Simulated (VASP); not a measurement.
## PbF2 (Fluorocronite): NMR shieldings

Aim: NMR shielding tensors and field gradients of PbF2 (Fluorocronite). The cell is of the fluorite type, one of the forms listed for this formula. The start is a cell from a database of measured crystal structures.

Calculated with VASP 6.6.1; PBE; plane waves and PAW (Pb_d, F), in the first sound run; inputs show where later runs differ.

The database entry behind the starting cell differs from later determinations by our own check (0.1 to 0.3 % short, probably kX units), so it need not match the best structure at ambient conditions.

## 1. The starting structure

It takes space group Fm-3m (No. 225, cubic). The conventional cell has a = 5.927 Å, b = 5.927 Å, c = 5.927 Å, α = 90.00°, β = 90.00°, γ = 90.00°. Nearest to Pb lie 8 F at 2.57 Å. Nearest to F lie 4 Pb at 2.57 Å. Farther neighbours and most contacts between anions are not listed.

Coordinates:

```cif
data_structure
_symmetry_space_group_name_H-M 'Fm-3m'
_symmetry_Int_Tables_number 225
_cell_length_a 5.9273
_cell_length_b 5.9273
_cell_length_c 5.9273
_cell_angle_alpha 90.000
_cell_angle_beta 90.000
_cell_angle_gamma 90.000
_cell_volume 208.25
loop_
_atom_site_label
_atom_site_type_symbol
_atom_site_symmetry_multiplicity
_atom_site_Wyckoff_symbol
_atom_site_fract_x
_atom_site_fract_y
_atom_site_fract_z
_atom_site_occupancy
Pb1 Pb 4 a 0.00000 0.00000 0.00000 1
F1 F 8 c 0.25000 0.25000 0.75000 1
```

## 2. Ground state

Linear response needs an insulator, so the gap is checked first.

INCAR reads:

```
SYSTEM = PbF2
PREC = Accurate
ENCUT = 520
EDIFF = 1E-07
NELM = 100
ISMEAR = 0
SIGMA = 0.01
LREAL = .FALSE.
ALGO = Normal
GGA = PE
NBANDS = 20
LORBIT = 11
LWAVE = .FALSE.
LCHARG = .FALSE.
KPAR = 2
```

POSCAR reads:

```
PbF2
1.0
    0.0000000000      2.9636600000      2.9636600000
    2.9636600000      0.0000000000      2.9636600000
    2.9636600000      2.9636600000      0.0000000000
Pb F
1 2
Direct
    0.0000000000      0.0000000000      0.0000000000
    0.7500000000      0.7500000000      0.7500000000
    0.2500000000      0.2500000000      0.2500000000
```

KPOINTS reads:

```
Automatic mesh
0
Gamma
6 6 6
0 0 0
```

PAW data sets: Pb_d and F (PBE family, release 64).

Run with:

```bash
$ mpirun -np 2 vasp_std
```

The program printed:

```text
[banner, memory and clock lines left out]
running    2 mpi-ranks, on    1 nodes
 distrk:  each k-point on    1 cores,    2 groups
 distr:  one band on    1 cores,    1 groups

 POSCAR found type information on POSCAR PbF
 POSCAR found :  2 types and       3 ions
 LDA part: xc-table for (Slater+PW92), standard interpolation
 POSCAR, INCAR and KPOINTS ok, starting setup
 FFT: planning ... GRIDC
 FFT: planning ... GRID_SOFT
 FFT: planning ... GRID
 WAVECAR not read
 entering main loop
       N       E                     dE             d eps       ncg     rms          rms(c)
DAV:   1     0.306238160106E+03    0.30624E+03   -0.15157E+04   648   0.160E+03
DAV:   2     0.116193464383E+02   -0.29462E+03   -0.27995E+03   704   0.436E+02
DAV:   3    -0.154749355864E+02   -0.27094E+02   -0.26823E+02   756   0.144E+02
DAV:   4    -0.162412122683E+02   -0.76628E+00   -0.76572E+00   720   0.257E+01
DAV:   5    -0.162683752859E+02   -0.27163E-01   -0.27161E-01   792   0.502E+00    0.800E+00
DAV:   6    -0.143407432641E+02    0.19276E+01   -0.92370E+00   884   0.243E+01    0.266E+00
DAV:   7    -0.143384452269E+02    0.22980E-02   -0.44613E-01   664   0.421E+00    0.155E+00
DAV:   8    -0.143357975187E+02    0.26477E-02   -0.98883E-02   652   0.362E+00    0.513E-01
DAV:   9    -0.143329366461E+02    0.28609E-02   -0.18711E-02   824   0.104E+00    0.102E-01
DAV:  10    -0.143340763340E+02   -0.11397E-02   -0.14538E-03   644   0.345E-01    0.308E-02
DAV:  11    -0.143340670554E+02    0.92786E-05   -0.11386E-04   732   0.953E-02    0.977E-03
DAV:  12    -0.143340778185E+02   -0.10763E-04   -0.28481E-05   668   0.471E-02    0.880E-03
DAV:  13    -0.143340763340E+02    0.14845E-05   -0.96975E-06   876   0.308E-02    0.998E-04
DAV:  14    -0.143340763962E+02   -0.62208E-07   -0.49463E-07   676   0.551E-03
   1 F= -.14334076E+02 E0= -.14334076E+02  d E =-.119375E-24
```

Wall time 5.2 s (2 MPI ranks of Intel Xeon Platinum 8559C (Emerald Rapids), shared host); peak memory 0.33 GiB.

Lines that name or quote the potential files are left out of all logs, and their timing lines are given in words.

OUTCAR, selected parts (step 2):

```text
ion  position               nearest neighbor table
   1  0.000  0.000  0.000-   2 2.57   2 2.57   2 2.57   3 2.57   3 2.57   3 2.57   3 2.57   2 2.57

  LATTYP: Found a face centered cubic cell.
 ALAT       =     5.9273200000

 Subroutine GETGRP returns: Found 48 space group operations
 (whereof 48 operations were pure point group operations)

The static configuration has the point symmetry O_h .

 Found     16 irreducible k-points:

   k-points           NKPTS =     16   k-points in BZ     NKDIM =     16   number of bands    NBANDS=     20

   dimension x,y,z NGX =    32 NGY =   32 NGZ =   32
   dimension x,y,z NGXF=    64 NGYF=   64 NGZF=   64

   ENCUT  =  520.0 eV  38.22 Ry    6.18 a.u.   7.79  7.79  7.79*2*pi/ulx,y,z

   NELECT =      28.0000    total number of electrons

 k-points in reciprocal lattice and weights: Automatic mesh
   0.00000000  0.00000000  0.00000000       0.005
   0.16666667  0.00000000  0.00000000       0.037
   0.33333333  0.00000000  0.00000000       0.037
   0.50000000  0.00000000  0.00000000       0.019
   0.16666667  0.16666667  0.00000000       0.028
   0.33333333  0.16666667  0.00000000       0.111
   0.50000000  0.16666667  0.00000000       0.111
  -0.33333333  0.16666667  0.00000000       0.111
  -0.16666667  0.16666667  0.00000000       0.056
[...]
-0.33333333  0.33333333  0.16666667       0.111
  -0.33333333  0.50000000  0.16666667       0.056

 average (electrostatic) potential at core
       1 -93.0517       2 -75.2908       3 -75.2908

 E-fermi :   1.9381

 k-point     1 :       0.0000    0.0000    0.0000
  band No.  band energies     occupation
    ...
     10      -0.5850      2.00000
     11      -0.5850      2.00000
     12      -0.0887      2.00000
     13      -0.0887      2.00000
     14      -0.0887      2.00000
     15       8.6645      0.00000
     16       8.6645      0.00000
     17       8.6645      0.00000
     18      12.5316      0.00000
     19      17.0386      0.00000
    ...

 k-point     2 :       0.1667    0.0000    0.0000
  band No.  band energies     occupation
    ...
     10      -0.6376      2.00000
     11      -0.6376      2.00000
     12      -0.1309      2.00000
     13      -0.1309      2.00000
     14       0.5553      2.00000
     15       7.8632      0.00000
     16       8.8829      0.00000
     17       8.8829      0.00000
     18      13.9350      0.00000
     19      16.4067      0.00000
    ...

 k-point     3 :       0.3333    0.0000    0.0000
  band No.  band energies     occupation
    ...
     10      -0.7399      2.00000
     11      -0.7398      2.00000
     12      -0.2150      2.00000
     13      -0.2150      2.00000
     14       1.4663      2.00000
     15       7.1086      0.00000
     16       9.3298      0.00000
     17       9.3298      0.00000
     18      15.0971      0.00000
     19      15.8040      0.00000
    ...

  Total        0.8075756      0.8075756      0.8075756     -0.0000000      0.0000000     -0.0000000
  in kB       24.8529904     24.8529904     24.8529904     -0.0000000      0.0000000     -0.0000000
  external PRESSURE =      24.8529904 kB  Pullay stress =       0.0000000 kB

  energy-cutoff  :      520.00
  volume of cell :       52.06
      direct lattice vectors                 reciprocal lattice vectors
     0.000000000  2.963660000  2.963660000    -0.168710311  0.168710311  0.168710311
     2.963660000  0.000000000  2.963660000     0.168710311 -0.168710311  0.168710311
     2.963660000  2.963660000  0.000000000     0.168710311  0.168710311 -0.168710311

 POSITION                                       TOTAL-FORCE (eV/Angst)
 -----------------------------------------------------------------------------------
      0.00000      0.00000      0.00000         0.000000     -0.000000      0.000000
      4.44549      4.44549      4.44549        -0.000000      0.000000      0.000000
      1.48183      1.48183      1.48183        -0.000000      0.000000     -0.000000
 -----------------------------------------------------------------------------------
    total drift:                                0.000000     -0.000000      0.000000

  FREE ENERGIE OF THE ION-ELECTRON SYSTEM (eV)
  ---------------------------------------------------
  free  energy   TOTEN  =       -14.3340763962 eV

  energy  without entropy=      -14.3340763962  energy(sigma->0) =      -14.33407640

 total charge
# of ion       s       p       d       tot
------------------------------------------
    1        1.555   0.286   9.866  11.707
    2        1.742   4.326   0.000   6.068
    3        1.742   4.326   0.000   6.068
--------------------------------------------------
tot          5.039   8.939   9.866  23.844

[... 3 further parts left out ...]
```

The gap is read on the k-mesh alone, so it is an upper bound where the band edges lie off the mesh.

This step gave:

- free energy (TOTEN): -14.33 eV
- Fermi energy: 1.938 eV
- pressure: 2.485 GPa
- gap on the k-mesh: 4.438 eV
- least direct gap on the k-mesh: 4.563 eV

The cell has a gap of 4.44 eV on this mesh and a pressure of +2.5 GPa, which holds the misfit of the given cell and coordinates with this functional, and any error of cutoff, mesh and data sets. Spin-orbit coupling is left out, which can shift or reorder these edges.

(Part 1 of 3 ends here.)

[Lines on the potential files, build, host, timing and source positions are cut from VASP's logs without a mark.]

[Logs are printed without paths, hosts, clocks, repeated set-up lines and the standing remarks that a program may print on its own settings, such as how far it seeks lower states.]

[Hosts, paths, dates, database ids (printed as entryN), source tags and the programs' standing remarks are cut or masked in the printed files.]
